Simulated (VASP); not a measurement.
# MgTl (Pm-3m) in VASP: a series of runs

MgTl is run at these levels: r2SCAN; tasks: single point.

Program: VASP 6.6.1. These are calculated values, not measurements. Logs are shortened: lines on timing, memory, paths and dates and some standing lists are left out, and cuts for length are marked.

**1. The cell of the first run**

It takes space group Pm-3m (No. 221, cubic). The conventional cell has a = 3.628 Å, b = 3.628 Å, c = 3.628 Å, α = 90.00°, β = 90.00°, γ = 90.00°. Mg (site symmetry m-3m) has 8 Tl at 3.14 Å and 6 Mg at 3.63 Å within 4.1 Å. Tl (site symmetry m-3m) has 8 Mg at 3.14 Å and 6 Tl at 3.63 Å within 4.1 Å.

**2. Single point, r2SCAN**

The input, POSCAR:

```
MgTl
1.0
    3.6280000000      0.0000000000      0.0000000000
    0.0000000000      3.6280000000      0.0000000000
    0.0000000000      0.0000000000      3.6280000000
Mg Tl
1 1
Direct
    0.0000000000      0.0000000000      0.0000000000
    0.5000000000      0.5000000000      0.5000000000
```

The input, INCAR.step1:

```
SYSTEM = MgTl
PREC = Accurate ; ENCUT = 520
ISMEAR = 0 ; SIGMA = 0.1
LREAL = .False. ; LASPH = .True.
NELM = 80 ; NBANDS = 14
GGA = PE ; ALGO = Normal
EDIFF = 1E-4 ; LWAVE = .True.
LCHARG = .False.
```

The input, INCAR.step2:

```
SYSTEM = MgTl
PREC = Accurate ; ENCUT = 520
EDIFF = 1E-6 ; ISMEAR = 0
SIGMA = 0.1 ; LREAL = .False.
LASPH = .True. ; NELM = 80
ALGO = Normal ; ISIF = 2
LWAVE = .False. ; LCHARG = .False.
METAGGA = R2SCAN ; LMIXTAU = .True.
NBANDS = 14 ; ISTART = 1
```

The input, KPOINTS:

```
Automatic mesh
0
Gamma
  6 6 6
  0 0 0
```

Potentials or basis: VASP PAW PBE potentials, release 64 (Mg, Tl_d).

On the command line:

```console
> cat potpaw_PBE.64/Mg/POTCAR potpaw_PBE.64/Tl_d/POTCAR > POTCAR
> cp INCAR.step1 INCAR
> mpirun -np 1 vasp_std > vasp.out
> cp INCAR.step2 INCAR
> mpirun -np 1 vasp_std > vasp.out
```

OUTCAR:

```text
SYSTEM = MgTl
   PREC = Accurate
   ENCUT = 520
   EDIFF = 1E-6
   ISMEAR = 0
   LREAL = .False.
   LASPH = .True.
   NELM = 80
   ISIF = 2
   METAGGA = R2SCAN
   ISTART = 1

 ion  position               nearest neighbor table
   1  0.000  0.000  0.000-   2 3.14   2 3.14   2 3.14   2 3.14   2 3.14   2 3.14   2 3.14   2 3.14

   2  0.500  0.500  0.500-   1 3.14   1 3.14   1 3.14   1 3.14   1 3.14   1 3.14   1 3.14   1 3.14

  LATTYP: Found a simple cubic cell.
 ALAT       =     3.6280000000

  Lattice vectors:

 A1 = (   3.6280000000,   0.0000000000,   0.0000000000)
 A2 = (   0.0000000000,   3.6280000000,   0.0000000000)
 A3 = (   0.0000000000,   0.0000000000,   3.6280000000)

Analysis of symmetry for initial positions (statically):
=====================================================================
 Subroutine PRICEL returns:
 Original cell was already a primitive cell.

 Routine SETGRP: Setting up the symmetry group for a
 simple cubic supercell.

 Subroutine GETGRP returns: Found 48 space group operations
 (whereof 48 operations were pure point group operations)
 out of a pool of 48 trial point group operations.

The static configuration has the point symmetry O_h .

Analysis of symmetry for dynamics (positions and initial velocities):
=====================================================================
 Subroutine PRICEL returns:
 Original cell was already a primitive cell.

 Routine SETGRP: Setting up the symmetry group for a
 simple cubic supercell.

 Subroutine GETGRP returns: Found 48 space group operations
 (whereof 48 operations were pure point group operations)
 out of a pool of 48 trial point group operations.

The dynamic configuration has the point symmetry O_h .

 Subroutine INISYM returns: Found 48 space group operations
 (whereof 48 operations are pure point group operations),
 and found     1 'primitive' translations

----------------------------------------------------------------------------------------

                                     Primitive cell

  volume of cell :      47.7531

  direct lattice vectors                    reciprocal lattice vectors
     3.628000000  0.000000000  0.000000000     0.275633958  0.000000000  0.000000000
     0.000000000  3.628000000  0.000000000     0.000000000  0.275633958  0.000000000
     0.000000000  0.000000000  3.628000000     0.000000000  0.000000000  0.275633958

  length of vectors
[... 87 lines left out ...]
   PSTRESS=    0.0 pullay stress
   NELECT =      15.0000    total number of electrons
   NUPDOWN=      -1.0000    fix difference up-down
   EMIN   =  10.00;   EMAX   =-10.00  energy-range for DOS
   EFERMI =   0.00;   METHOD = LEGACY
   ISMEAR =     0;   SIGMA  =   0.10  broadening in eV -4-tet -1-fermi 0-gaus
   EFERMI_NEDOS =   21; number of points for ismear=-14 and -15
   IALGO  =     38    algorithm
   IMIX   =      4    mixing-type and parameters
     AMIX     =   0.40;   BMIX     =  1.00
     AMIX_MAG =   1.60;   BMIX_MAG =  1.00
  volume/ion in A,a.u.               =      23.88       161.13
  Fermi-wavevector in a.u.,A,eV,Ry     =   1.112853  2.102988 16.850037  1.238443
  Thomas-Fermi vector in A             =   2.249432
   LORBIT       =      0    0 simple, 1 ext, 2 COOP (PROOUT), +10 PAW based schemes
   METAGGA = R2SCAN    functional components
   LHFCALC =     F    Hartree Fock is set to
   AEXX    =    0.0000 exact exchange contribution
   IVDW    =     0    specifies the selected vdW correction
   LEPSILON=     F    determine dielectric tensor
   LRPA    =     F    only Hartree local field effects (RPA)
 non-spin polarized calculation
 Gauss-broadening in eV      SIGMA  =   0.10
  energy-cutoff  :      520.00
  volume of cell :       47.75
 maximum number of plane-waves:      1328
 NGX is ok and might be reduce to    28
   NGX = 13   NGY = 13   NGZ = 13

 number of electron      14.9999994 magnetization

 Free energy of the ion-electron system (eV)
  ---------------------------------------------------
  ext. energy  EPLUGINS =         0.00000000
  ---------------------------------------------------
  free energy    TOTEN  =       -57.39201766 eV

  energy without entropy =      -57.38846699  energy(sigma->0) =      -57.39024233

 E-fermi :   5.6828     XC(G=0): -10.5325

 val. band max:        5.6060809878   @ k =   0.1667   0.1667   0.1667
 cond. band min:       5.7513947040   @ k =   0.5000   0.3333   0.3333
 fundamental gap:      0.1453137163
 Fermi energy:         5.6828235706

 k-point     1 :       0.0000    0.0000    0.0000
  band No.  band energies     occupation
      1      -6.7066      2.00000
      2      -6.7066      2.00000
      3      -6.3277      2.00000
      4      -6.3277      2.00000
      5      -6.3277      2.00000
      6      -4.5778      2.00000
      7       8.1813      0.00000
      8       8.1813      0.00000
      9       8.1813      0.00000
     10       9.6565      0.00000
     11      11.1486      0.00000
     12      11.1486      0.00000
     13      20.3254      0.00000
     14      20.3254      0.00000
[... 309 lines left out ...]
      1      -6.6684      2.00000
      2      -6.6684      2.00000
      3      -6.6684      2.00000
      4      -6.1144      2.00000
      5      -6.1144      2.00000
      6       1.8700      2.00000
      7       5.2774      2.00000
      8       5.2774      2.00000
      9       5.2774      2.00000
     10       7.7817      0.00000
     11       7.7817      0.00000
     12       7.7817      0.00000
     13       8.3957      0.00000
     14      26.3924      0.00000

------------------------ aborting loop because EDIFF is reached ----------------------------------------

  FORCE on cell =-STRESS in cart. coord.  units (eV):
  Direction    XX          YY          ZZ          XY          YZ          ZX
  --------------------------------------------------------------------------------------
  -------------------------------------------------------------------------------------
  Total        0.1444309      0.1444309      0.1444309     -0.0000000      0.0000000     -0.0000000
  in kB        4.8458373      4.8458373      4.8458373     -0.0000000      0.0000000     -0.0000000
  external PRESSURE =       4.8458373 kB  Pullay stress =       0.0000000 kB

 VOLUME and BASIS-vectors are now :
 -----------------------------------------------------------------------------
  energy-cutoff  :      520.00
  volume of cell :       47.75
      direct lattice vectors                 reciprocal lattice vectors
     3.628000000  0.000000000  0.000000000     0.275633958  0.000000000  0.000000000
     0.000000000  3.628000000  0.000000000     0.000000000  0.275633958  0.000000000
     0.000000000  0.000000000  3.628000000     0.000000000  0.000000000  0.275633958

 POSITION                                       TOTAL-FORCE (eV/Angst)
 -----------------------------------------------------------------------------------
      0.00000      0.00000      0.00000         0.000000      0.000000      0.000000
      1.81400      1.81400      1.81400         0.000000      0.000000      0.000000
 -----------------------------------------------------------------------------------
    total drift:                                0.000000      0.000000      0.000000

  FREE ENERGIE OF THE ION-ELECTRON SYSTEM (eV)
  ---------------------------------------------------
  free  energy   TOTEN  =       -57.3920176631 eV

  energy  without entropy=      -57.3884669935  energy(sigma->0) =      -57.39024233
```

OSZICAR.step1:

```text
N       E                     dE             d eps       ncg     rms          rms(c)
DAV:   1     0.535236561328E+02    0.53524E+02   -0.73810E+03   616   0.904E+02
DAV:   2    -0.286712565962E+01   -0.56391E+02   -0.53806E+02   638   0.191E+02
DAV:   3    -0.388613012702E+01   -0.10190E+01   -0.10169E+01   704   0.215E+01
DAV:   4    -0.389152712076E+01   -0.53970E-02   -0.53965E-02   668   0.177E+00
DAV:   5    -0.389159240682E+01   -0.65286E-04   -0.65286E-04   722   0.195E-01    0.256E+00
DAV:   6    -0.383267536354E+01    0.58917E-01   -0.55074E-02   668   0.201E+00    0.175E+00
DAV:   7    -0.380883856624E+01    0.23837E-01   -0.31035E-02   626   0.149E+00    0.637E-01
DAV:   8    -0.380773543275E+01    0.11031E-02   -0.27619E-03   692   0.348E-01    0.564E-02
DAV:   9    -0.380770267568E+01    0.32757E-04   -0.19666E-04   642   0.887E-02
   1 F= -.38077027E+01 E0= -.38066052E+01  d E =-.219498E-02
```

It took 26 s on 1 thread of Intel Xeon Platinum 8559C (Emerald Rapids), shared host; peak memory 0.16 GiB.

Results:

```
Free energy            : -57.3920 eV
Pressure               : 0.5 GPa
Band gap on the k mesh : zero (an odd number of electrons rules out a gap without spin polarisation)
```

Levels at points of the mesh, in eV from the Fermi level:
```tsv
k point	band 3	band 4	band 5	band 6	band 7	band 8	band 9	band 10	band 11	band 12
(0.00, 0.00, 0.00)	-12.01	-12.01	-12.01	-10.26	2.50	2.50	2.50	3.97	5.47	5.47
(0.50, 0.00, 0.00)	-12.15	-12.12	-11.99	-7.87	-5.26	4.83	4.83	6.29	6.38	7.61
(0.50, 0.50, 0.00)	-12.13	-12.13	-11.81	-5.79	-2.89	-2.89	-0.14	7.56	8.86	9.29
(0.50, 0.50, 0.50)	-12.35	-11.80	-11.80	-3.81	-0.41	-0.41	-0.41	2.10	2.10	2.10
```

Caveat: the PAW data sets were made with another functional, which shifts forces and pressure a little; spin-orbit coupling is left out, which moves the levels of the heavy elements.

**3. Single point, r2SCAN (21.14 Å³/atom)**

This run uses another cell than the first one, of 21.14 Å³/atom.

The input, POSCAR:

```
MgTl
1.0
    3.4838001162      0.0000000000      0.0000000000
    0.0000000000      3.4838001162      0.0000000000
    0.0000000000      0.0000000000      3.4838001162
Mg Tl
1 1
Direct
    0.0000000000      0.0000000000      0.0000000000
    0.5000000000      0.5000000000      0.5000000000
```

The input, INCAR.step1:

```
SYSTEM = MgTl
ALGO = Normal ; EDIFF = 1E-4
ENCUT = 520 ; GGA = PE
ISMEAR = 0 ; LASPH = .True.
LCHARG = .False. ; LREAL = .False.
LWAVE = .True. ; NBANDS = 14
NELM = 100 ; PREC = Accurate
SIGMA = 0.1
```

The input, INCAR.step2:

```
SYSTEM = MgTl
ALGO = Normal ; EDIFF = 1E-7
ENCUT = 520 ; ISIF = 2
ISMEAR = 0 ; ISTART = 1
LASPH = .True. ; LCHARG = .False.
LMIXTAU = .True. ; LREAL = .False.
LWAVE = .False. ; METAGGA = R2SCAN
NBANDS = 14 ; NELM = 100
PREC = Accurate ; SIGMA = 0.1
```

The input, KPOINTS:

```
k-points
0
Gamma
  12 12 12
  0 0 0
```

Potentials or basis: VASP PAW PBE potentials, release 64 (Mg, Tl_d).

On the command line:

```console
> cat potpaw_PBE.64/Mg/POTCAR potpaw_PBE.64/Tl_d/POTCAR > POTCAR
> cp INCAR.step1 INCAR
> mpirun -np 1 vasp_std > vasp.out
> cp INCAR.step2 INCAR
> mpirun -np 1 vasp_std > vasp.out
```

It took 83 s on 1 thread of Intel Xeon Platinum 8559C (Emerald Rapids), shared host; peak memory 0.2 GiB.

The run converged. Its results:

| Property | Result |
| --- | --- |
| Free energy | -57.2875 eV |
| Pressure | 6.5 GPa |
| Band gap on the k mesh | zero (an odd number of electrons rules out a gap without spin polarisation) |

Levels at points of the mesh, in eV from the Fermi level:
| k point | band 3 | band 4 | band 5 | band 6 | band 7 | band 8 | band 9 | band 10 | band 11 | band 12 |
| --- | --- | --- | --- | --- | --- | --- | --- | --- | --- | --- |
| (0.00, 0.00, 0.00) | -12.21 | -12.21 | -12.21 | -11.14 | 2.63 | 2.63 | 2.63 | 5.15 | 5.67 | 5.67 |
| (0.50, 0.00, 0.00) | -12.41 | -12.41 | -12.19 | -8.31 | -5.84 | 5.16 | 5.16 | 6.28 | 7.37 | 8.33 |
| (0.50, 0.50, 0.00) | -12.38 | -12.38 | -11.93 | -5.90 | -3.35 | -3.35 | 0.09 | 8.44 | 9.55 | 9.79 |
| (0.50, 0.50, 0.50) | -12.69 | -11.92 | -11.92 | -3.47 | -0.70 | -0.70 | -0.70 | 2.30 | 2.30 | 2.30 |

Caveat: the cell stands under pressure; the PAW data sets were made with another functional, which shifts forces and pressure a little; spin-orbit coupling is left out, which moves the levels of the heavy elements.

The gap in the log of VASP goes by the Fermi energy; the results here count the filled bands.